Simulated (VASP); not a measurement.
# ScPt3 (Pm-3m) in VASP: relaxation of cell and atoms with PBEsol

Aim: the relaxation of cell and atoms of ScPt3 with PBEsol.

Everything below comes from runs of VASP 6.6.1. Logs are shortened: lines on timing, memory, paths and dates and some standing lists are left out, and cuts for length are marked.

**1. The cell of the first run**

The structure is cubic, space group Pm-3m (No. 221). The conventional cell has a = 3.958 Å, b = 3.958 Å, c = 3.958 Å, α = 90.00°, β = 90.00°, γ = 90.00°. Within 3.7 Å of Sc (site symmetry m-3m) lie 12 Pt at 2.80 Å. Pt (site symmetry 4/mmm) has 4 Sc at 2.80 Å and 8 Pt at 2.80 Å within 3.7 Å.

**2. Relaxation of cell and atoms, PBEsol**

Input file INCAR:

```
SYSTEM = ScPt3
PREC     = Accurate       ! precision mode
ENCUT    = 600            ! plane-wave cutoff, eV
EDIFF    = 1E-7           ! SCF threshold, eV
ISMEAR   = 1              ! smearing method
SIGMA    = 0.1            ! smearing width, eV
LREAL    = .FALSE.        ! projectors in reciprocal space
LASPH    = .TRUE.         ! aspherical terms in the spheres
NELM     = 100            ! most SCF steps
ALGO     = Normal         ! electronic algorithm
ISIF     = 3              ! what is computed and relaxed
LWAVE    = .FALSE.        ! write WAVECAR
LCHARG   = .FALSE.        ! write CHGCAR
GGA      = PS             ! functional
IBRION   = 2              ! ionic algorithm
NSW      = 60             ! ionic steps
EDIFFG   = -0.01          ! ionic threshold
```

Input file KPOINTS:

```
regular mesh
0
G
  12 12 12
  0 0 0
```

Input file POSCAR:

```
ScPt3
1.0
    3.9580000000      0.0000000000      0.0000000000
    0.0000000000      3.9580000000      0.0000000000
    0.0000000000      0.0000000000      3.9580000000
Sc Pt
1 3
Direct
    0.0000000000      0.0000000000      0.0000000000
    0.0000000000      0.5000000000      0.5000000000
    0.5000000000      0.0000000000      0.5000000000
    0.5000000000      0.5000000000      0.0000000000
```

Potentials or basis: VASP PAW PBE potentials, release 64 (Sc_sv, Pt).

On the command line:

```sh
cat potpaw_PBE.64/Sc_sv/POTCAR potpaw_PBE.64/Pt/POTCAR > POTCAR
mpirun -np 1 vasp_std > vasp.out
```

OUTCAR:

```text
SYSTEM = ScPt3
   PREC = Accurate
   ENCUT = 600
   EDIFF = 1E-7
   ISMEAR = 1
   LREAL = .FALSE.
   LASPH = .TRUE.
   NELM = 100
   ISIF = 3
   GGA = PS
   IBRION = 2
   NSW = 60
   EDIFFG = -0.01

 ion  position               nearest neighbor table
   1  0.000  0.000  0.000-   2 2.80   3 2.80   4 2.80   2 2.80   3 2.80   2 2.80   4 2.80   2 2.80
                             3 2.80   4 2.80   3 2.80   4 2.80
   2  0.000  0.500  0.500-   1 2.80   3 2.80   4 2.80   1 2.80   4 2.80   1 2.80   3 2.80   1 2.80
                             3 2.80   4 2.80   4 2.80   3 2.80
   3  0.500  0.000  0.500-   1 2.80   2 2.80   4 2.80   1 2.80   4 2.80   2 2.80   4 2.80   4 2.80
                             1 2.80   2 2.80   1 2.80   2 2.80
   4  0.500  0.500  0.000-   1 2.80   2 2.80   3 2.80   2 2.80   3 2.80   1 2.80   3 2.80   3 2.80
                             1 2.80   2 2.80   2 2.80   1 2.80

  LATTYP: Found a simple cubic cell.
 ALAT       =     3.9580000000

  Lattice vectors:

 A1 = (   3.9580000000,   0.0000000000,   0.0000000000)
 A2 = (   0.0000000000,   3.9580000000,   0.0000000000)
 A3 = (   0.0000000000,   0.0000000000,   3.9580000000)

Analysis of symmetry for initial positions (statically):
=====================================================================
 Subroutine PRICEL returns:
 Original cell was already a primitive cell.

 Routine SETGRP: Setting up the symmetry group for a
 simple cubic supercell.

 Subroutine GETGRP returns: Found 48 space group operations
 (whereof 48 operations were pure point group operations)
 out of a pool of 48 trial point group operations.

The static configuration has the point symmetry O_h .

Analysis of symmetry for dynamics (positions and initial velocities):
=====================================================================
 Subroutine PRICEL returns:
 Original cell was already a primitive cell.

 Routine SETGRP: Setting up the symmetry group for a
 simple cubic supercell.

 Subroutine GETGRP returns: Found 48 space group operations
 (whereof 48 operations were pure point group operations)
 out of a pool of 48 trial point group operations.

The dynamic configuration has the point symmetry O_h .

 Subroutine INISYM returns: Found 48 space group operations
 (whereof 48 operations are pure point group operations),
 and found     1 'primitive' translations

----------------------------------------------------------------------------------------

                                     Primitive cell

  volume of cell :      62.0051

  direct lattice vectors                    reciprocal lattice vectors
     3.958000000  0.000000000  0.000000000     0.252652855  0.000000000  0.000000000
     0.000000000  3.958000000  0.000000000     0.000000000  0.252652855  0.000000000
     0.000000000  0.000000000  3.958000000     0.000000000  0.000000000  0.252652855

  length of vectors
     3.958000000  3.958000000  3.958000000     0.252652855  0.252652855  0.252652855

  position of ions in fractional coordinates (direct lattice)
     0.000000000  0.000000000  0.000000000
     0.000000000  0.500000000  0.500000000
     0.500000000  0.000000000  0.500000000
     0.500000000  0.500000000  0.000000000

  ion indices of the primitive-cell ions
   primitive index   ion index
                 1           1
                 2           2
                 3           3
                 4           4

----------------------------------------------------------------------------------------

 KPOINTS: regular mesh

Automatic generation of k-mesh.
 Grid dimensions read from file:
 generate k-points for:   12   12   12

 Generating k-lattice:

  Cartesian coordinates                     Fractional coordinates (reciprocal lattice)
     0.021054405  0.000000000  0.000000000     0.083333333  0.000000000  0.000000000
     0.000000000  0.021054405  0.000000000     0.000000000  0.083333333  0.000000000
     0.000000000  0.000000000  0.021054405     0.000000000  0.000000000  0.083333333

  Length of vectors
     0.021054405  0.021054405  0.021054405

  Shift w.r.t. Gamma in fractional coordinates (k-lattice)
     0.000000000  0.000000000  0.000000000

 Subroutine IBZKPT returns following result:
 ===========================================

 Found     84 irreducible k-points:

 Following reciprocal coordinates:
            Coordinates               Weight
  0.000000  0.000000  0.000000      1.000000
  0.083333  0.000000  0.000000      6.000000
  0.166667  0.000000  0.000000      6.000000
  0.250000  0.000000  0.000000      6.000000
  0.333333  0.000000  0.000000      6.000000
  0.416667  0.000000  0.000000      6.000000
[... 16 lines left out ...]
  0.333333  0.333333  0.000000     12.000000
  0.416667  0.333333  0.000000     24.000000
 [... further k-points ...]
   k-points           NKPTS =     84   k-points in BZ     NKDIM =     84   number of bands    NBANDS=     24
   number of dos      NEDOS =    301   number of ions     NIONS =      4
   total plane-waves  NPLWV =  32768
   dimension x,y,z NGX =    32 NGY =   32 NGZ =   32
   dimension x,y,z NGXF=    64 NGYF=   64 NGZF=   64
   ions per type =               1   3
   NGX,Y,Z   is equivalent  to a cutoff of  13.44, 13.44, 13.44 a.u.
   NGXF,Y,Z  is equivalent  to a cutoff of  26.88, 26.88, 26.88 a.u.
 SYSTEM =  ScPt3
   PREC   = accura    normal or accurate (medium, high low for compatibility)
   ISTART =      0    job   : 0-new  1-cont  2-samecut
   ICHARG =      2    charge: 1-file 2-atom 10-const
   ISPIN  =      1    spin polarized calculation?
   LNONCOLLINEAR =      F non collinear calculations
   LSORBIT =      F    spin-orbit coupling
   LASPH  =      T    aspherical Exc in radial PAW
   ENCUT  =  600.0 eV  44.10 Ry    6.64 a.u.   7.91  7.91  7.91*2*pi/ulx,y,z
   NELM   =    100;   NELMIN=  2; NELMDL= -5     # of ELM steps
   EDIFF  = 0.1E-06   stopping-criterion for ELM
   LREAL  =      F    real-space projection
   EDIFFG = -.1E-01   stopping-criterion for IOM
   NSW    =     60    number of steps for IOM
   IBRION =      2    ionic relax: 0-MD 1-quasi-New 2-CG
   NFREE  =      1    steps in history (QN), initial steepest desc. (CG)
   ISIF   =      3    stress and relaxation
   ISYM   =      2    0-nonsym 1-usesym 2-fastsym
   POTIM  = 0.5000    time-step for ionic-motion
   TEBEG  =    0.0;   TEEND  =   0.0 temperature during run
   PSTRESS=    0.0 pullay stress
   NELECT =      41.0000    total number of electrons
   NUPDOWN=      -1.0000    fix difference up-down
   EMIN   =  10.00;   EMAX   =-10.00  energy-range for DOS
   EFERMI =   0.00;   METHOD = LEGACY
   ISMEAR =     1;   SIGMA  =   0.10  broadening in eV -4-tet -1-fermi 0-gaus
   EFERMI_NEDOS =   21; number of points for ismear=-14 and -15
   IALGO  =     38    algorithm
   IMIX   =      4    mixing-type and parameters
     AMIX     =   0.40;   BMIX     =  1.00
     AMIX_MAG =   1.60;   BMIX_MAG =  1.00
  volume/ion in A,a.u.               =      15.50       104.61
  Fermi-wavevector in a.u.,A,eV,Ry     =   1.426243  2.695209 27.676568  2.034170
  Thomas-Fermi vector in A             =   2.546541
   LORBIT       =      0    0 simple, 1 ext, 2 COOP (PROOUT), +10 PAW based schemes
   GGA     = PS    functional components
   LHFCALC =     F    Hartree Fock is set to
   AEXX    =    0.0000 exact exchange contribution
   IVDW    =     0    specifies the selected vdW correction
   LEPSILON=     F    determine dielectric tensor
   LRPA    =     F    only Hartree local field effects (RPA)
 conjugate gradient relaxation of ions
 non-spin polarized calculation
 Methfessel and Paxton  Order N= 1 SIGMA  =   0.10
  energy-cutoff  :      600.00
  volume of cell :       62.01
 maximum number of plane-waves:      2103
 NGX is ok and might be reduce to    32
   NGX = 15   NGY = 15   NGZ = 15

--------------------------------------- Ionic step        1  -------------------------------------------

 number of electron      40.9999996 magnetization

 Free energy of the ion-electron system (eV)
  ---------------------------------------------------
  ext. energy  EPLUGINS =         0.00000000
  ---------------------------------------------------
  free energy    TOTEN  =       -31.73010284 eV

  energy without entropy =      -31.72914670  energy(sigma->0) =      -31.72978413

------------------------ aborting loop because EDIFF is reached ----------------------------------------

  FORCE on cell =-STRESS in cart. coord.  units (eV):
  Direction    XX          YY          ZZ          XY          YZ          ZX
  --------------------------------------------------------------------------------------
  -------------------------------------------------------------------------------------
  Total       -0.3794335     -0.3794335     -0.3794335     -0.0000000      0.0000000     -0.0000000
  in kB       -9.8043525     -9.8043525     -9.8043525     -0.0000000      0.0000000     -0.0000000
  external PRESSURE =      -9.8043525 kB  Pullay stress =       0.0000000 kB
[... 61 lines left out ...]
  energy  without entropy=      -31.7259077431  energy(sigma->0) =      -31.72663917

--------------------------------------- Ionic step        3  -------------------------------------------

 number of electron      40.9999993 magnetization

 Free energy of the ion-electron system (eV)
  ---------------------------------------------------
  ext. energy  EPLUGINS =         0.00000000
  ---------------------------------------------------
  free energy    TOTEN  =       -31.73092880 eV

  energy without entropy =      -31.72992256  energy(sigma->0) =      -31.73059339

 E-fermi :   9.5999     XC(G=0): -13.1427

 val. band max:        9.5946890979   @ k =   0.2500   0.2500   0.2500
 cond. band min:       9.6003259235   @ k =   0.4167   0.4167   0.3333
 fundamental gap:      0.0056368256
 Fermi energy:         9.5999379300

 k-point     1 :       0.0000    0.0000    0.0000
  band No.  band energies     occupation
      1     -39.0577      2.00000
      2     -17.8179      2.00000
      3     -17.8179      2.00000
      4     -17.8179      2.00000
      5       0.4442      2.00000
      6       3.2570      2.00000
[... 637 lines left out ...]
     23      11.8135      0.00000
     24      12.0223      0.00000

 [... further k-points ...]

------------------------ aborting loop because EDIFF is reached ----------------------------------------

  FORCE on cell =-STRESS in cart. coord.  units (eV):
  Direction    XX          YY          ZZ          XY          YZ          ZX
  --------------------------------------------------------------------------------------
  -------------------------------------------------------------------------------------
  Total        0.0011228      0.0011228      0.0011228      0.0000000      0.0000000     -0.0000000
  in kB        0.0291386      0.0291386      0.0291386      0.0000000      0.0000000     -0.0000000
  external PRESSURE =       0.0291386 kB  Pullay stress =       0.0000000 kB
[... 19 lines left out ...]
  FREE ENERGIE OF THE ION-ELECTRON SYSTEM (eV)
  ---------------------------------------------------
  free  energy   TOTEN  =       -31.7309288018 eV

  energy  without entropy=      -31.7299225638  energy(sigma->0) =      -31.73059339

 reached required accuracy - stopping structural energy minimisation
```

Run time: 2.6 min. Hardware: 1 thread of Intel Xeon Platinum 8488C (Sapphire Rapids), shared host; peak memory 0.29 GiB.

Results:

| Property | Result |
| --- | --- |
| Free energy | -31.7309 eV |
| Relaxed volume | 15.43 Å³/atom |
| Relaxed cell | a = 3.952 Å, b = 3.952 Å, c = 3.952 Å, α = 90.00°, β = 90.00°, γ = 90.00° |
| Space group after relaxing (to 0.1 Å) | Pm-3m (No. 221) |
| Energy gained by relaxing | 0.2 meV/atom |
| Ionic steps | 3 |
| Pressure after relaxing | 0.0 GPa |
| Band gap on the k mesh | zero (an odd number of electrons rules out a gap without spin polarisation) |

Step by step:
| step | energy change (eV) | largest force (eV/Å) | pressure (GPa) | volume (Å³) |
| --- | --- | --- | --- | --- |
| 1 | 0.0000 | 0.0000 | -0.98 | 62.01 |
| 2 | 0.0031 | 0.0000 | 2.20 | 61.16 |
| 3 | -0.0008 | 0.0000 | 0.00 | 61.74 |

Final structure:
```yaml
crystal:
  lattice:
    - [3.95228, 0.00000, 0.00000]
    - [0.00000, 3.95228, 0.00000]
    - [0.00000, 0.00000, 3.95228]
  atoms:
    - { symbol: Sc, position: [0.00000, 0.00000, 0.00000] }
    - { symbol: Pt, position: [0.00000, 0.50000, 0.50000] }
    - { symbol: Pt, position: [0.50000, 0.00000, 0.50000] }
    - { symbol: Pt, position: [0.50000, 0.50000, 0.00000] }
```

Caveat: the PAW data sets were made with another functional, which shifts forces and pressure a little; spin-orbit coupling is left out, which moves the levels of the heavy elements.
